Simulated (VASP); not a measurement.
# TlSn (P4/mmm) in VASP: a series of runs, part 2 of 2

VASP 6.6.1.

## (4) Single point, PBEsol

This run uses another cell than the first one, of 27.15 Å³/atom, 0.974 times its volume.

File INCAR:

```
SYSTEM = TlSn
PREC     = Accurate       ! precision mode
ENCUT    = 520            ! plane-wave cutoff, eV
EDIFF    = 1E-6           ! SCF threshold, eV
ISMEAR   = 0              ! smearing method
SIGMA    = 0.05           ! smearing width, eV
LREAL    = .FALSE.        ! projectors in reciprocal space
LASPH    = .TRUE.         ! aspherical terms in the spheres
NELM     = 100            ! most SCF steps
ALGO     = Normal         ! electronic algorithm
ISIF     = 2              ! what is computed and relaxed
LWAVE    = .FALSE.        ! write WAVECAR
LCHARG   = .FALSE.        ! write CHGCAR
GGA      = PS             ! functional
NBANDS   = 20             ! bands
```

File KPOINTS:

```
Automatic mesh
0
G
  6 6 5
  0 0 0
```

File POSCAR:

```
TlSn
1.0
    3.5534515517      0.0000000000      0.0000000000
    0.0000000000      3.5534515517      0.0000000000
    0.0000000000      0.0000000000      4.3008331297
Tl Sn
1 1
Direct
    0.0000000000      0.0000000000      0.0000000000
    0.5000000000      0.5000000000      0.5000000000
```

Potentials or basis: VASP PAW PBE potentials, release 64 (Tl_d, Sn_d).

The run is started by

```bash
$ cat potpaw_PBE.64/Tl_d/POTCAR potpaw_PBE.64/Sn_d/POTCAR > POTCAR
$ mpirun -np 1 vasp_std > vasp.out
```

OUTCAR:

```text
SYSTEM = TlSn
   PREC = Accurate
   ENCUT = 520
   EDIFF = 1E-6
   ISMEAR = 0
   LREAL = .FALSE.
   LASPH = .TRUE.
   NELM = 100
   ISIF = 2
   GGA = PS

 ion  position               nearest neighbor table
   1  0.000  0.000  0.000-   2 3.31   2 3.31   2 3.31   2 3.31   2 3.31   2 3.31   2 3.31   2 3.31

   2  0.500  0.500  0.500-   1 3.31   1 3.31   1 3.31   1 3.31   1 3.31   1 3.31   1 3.31   1 3.31

  LATTYP: Found a simple tetragonal cell.
 ALAT       =     3.5534515517
 C/A-ratio  =     1.2103255292

  Lattice vectors:

[... 742 lines left out ...]

  FORCE on cell =-STRESS in cart. coord.  units (eV):
  Direction    XX          YY          ZZ          XY          YZ          ZX
  --------------------------------------------------------------------------------------
  -------------------------------------------------------------------------------------
  Total        0.1395652      0.1395652      0.1863924      0.0000000     -0.0000000      0.0000000
  in kB        4.1175060      4.1175060      5.4990204      0.0000000     -0.0000000      0.0000000
  external PRESSURE =       4.5780108 kB  Pullay stress =       0.0000000 kB

 VOLUME and BASIS-vectors are now :
 -----------------------------------------------------------------------------
  energy-cutoff  :      520.00
  volume of cell :       54.31
      direct lattice vectors                 reciprocal lattice vectors
     3.553451552  0.000000000  0.000000000     0.281416529  0.000000000  0.000000000
     0.000000000  3.553451552  0.000000000     0.000000000  0.281416529  0.000000000
     0.000000000  0.000000000  4.300833130     0.000000000  0.000000000  0.232513090

 POSITION                                       TOTAL-FORCE (eV/Angst)
 -----------------------------------------------------------------------------------
      0.00000      0.00000      0.00000         0.000000      0.000000      0.000000
      1.77673      1.77673      2.15042         0.000000      0.000000      0.000000
 -----------------------------------------------------------------------------------
    total drift:                                0.000000      0.000000      0.000000

  FREE ENERGIE OF THE ION-ELECTRON SYSTEM (eV)
  ---------------------------------------------------
  free  energy   TOTEN  =        -6.8021222877 eV

  energy  without entropy=       -6.7988348358  energy(sigma->0) =       -6.80047856
```

OSZICAR:

```text
N       E                     dE             d eps       ncg     rms          rms(c)
DAV:   1     0.193367152497E+03    0.19337E+03   -0.13835E+04  1244   0.173E+03
DAV:   2     0.685087612180E+01   -0.18652E+03   -0.18150E+03  1228   0.426E+02
DAV:   3    -0.654628899147E+01   -0.13397E+02   -0.13322E+02  1404   0.101E+02
DAV:   4    -0.685969496848E+01   -0.31341E+00   -0.31330E+00  1332   0.154E+01
DAV:   5    -0.686931539510E+01   -0.96204E-02   -0.96202E-02  1472   0.278E+00    0.334E+00
DAV:   6    -0.681367761037E+01    0.55638E-01   -0.98545E-02  1344   0.299E+00    0.223E+00
DAV:   7    -0.680300471661E+01    0.10673E-01   -0.38007E-02  1424   0.192E+00    0.775E-01
DAV:   8    -0.680212276248E+01    0.88195E-03   -0.28810E-03  1256   0.478E-01    0.502E-02
DAV:   9    -0.680212088808E+01    0.18744E-05   -0.91979E-05  1552   0.889E-02    0.139E-02
DAV:  10    -0.680212255267E+01   -0.16646E-05   -0.91162E-06  1356   0.320E-02    0.646E-03
DAV:  11    -0.680212228774E+01    0.26493E-06   -0.75441E-07   732   0.980E-03
   1 F= -.68021223E+01 E0= -.68004786E+01  d E =-.328745E-02
```

stdout:

```text
POSCAR found type information on POSCAR TlSn
 POSCAR found :  2 types and       2 ions
 scaLAPACK will be used
 -----------------------------------------------------------------------------
|                                                                             |
|                                                                             |
|     You enforced a specific xc type in the INCAR file but a different       |
|     I HOPE YOU KNOW WHAT YOU ARE DOING!                                     |
|                                                                             |
 -----------------------------------------------------------------------------

 LDA part: xc-table for (Slater+PW92), standard interpolation
 POSCAR, INCAR and KPOINTS ok, starting setup
 FFT: planning ... GRIDC
 FFT: planning ... GRID_SOFT
 FFT: planning ... GRID
 WAVECAR not read
 entering main loop
```

It took 12 s on 1 thread of AMD EPYC 9R45 (Zen 5), shared host; peak memory 0.15 GiB.

Results:

```yaml
Free_energy: -6.8021 eV
Pressure: 0.5 GPa
Band_gap_on_the_k_mesh: none (metal or under the smearing width)
```

Stress tensor (GPa, compression positive):
```
0.41 0.00 0.00
0.00 0.41 0.00
0.00 0.00 0.55
```

Caveat: the PAW data sets were made with another functional, which shifts forces and pressure a little. The run has no spin-orbit coupling, so splittings on Tl are missing.

## (5) Overview

| cell | gap on the mesh (eV) | pressure (GPa) |
| --- | --- | --- |
| P4/mmm, 27.87 Å³/atom | none | -0.7 |
| P4/mmm, 30.01 Å³/atom | none | -3.3 |
| P4/mmm, 27.15 Å³/atom | none | 0.5 |

Alike in all rows: task single point; level PBEsol; potentials or basis VASP PAW PBE potentials, release 64 (Tl_d, Sn_d); no spin polarisation; k mesh 6 × 6 × 5; cutoff (eV) 520; smearing gaussian 0.05 eV.

Every run on the cell as given and a fine mesh finds a metal.

Caveats: the PAW data sets were made with another functional, which shifts forces and pressure a little.

Total energies depend on the potentials used, so only differences within one code and one set of settings carry meaning.
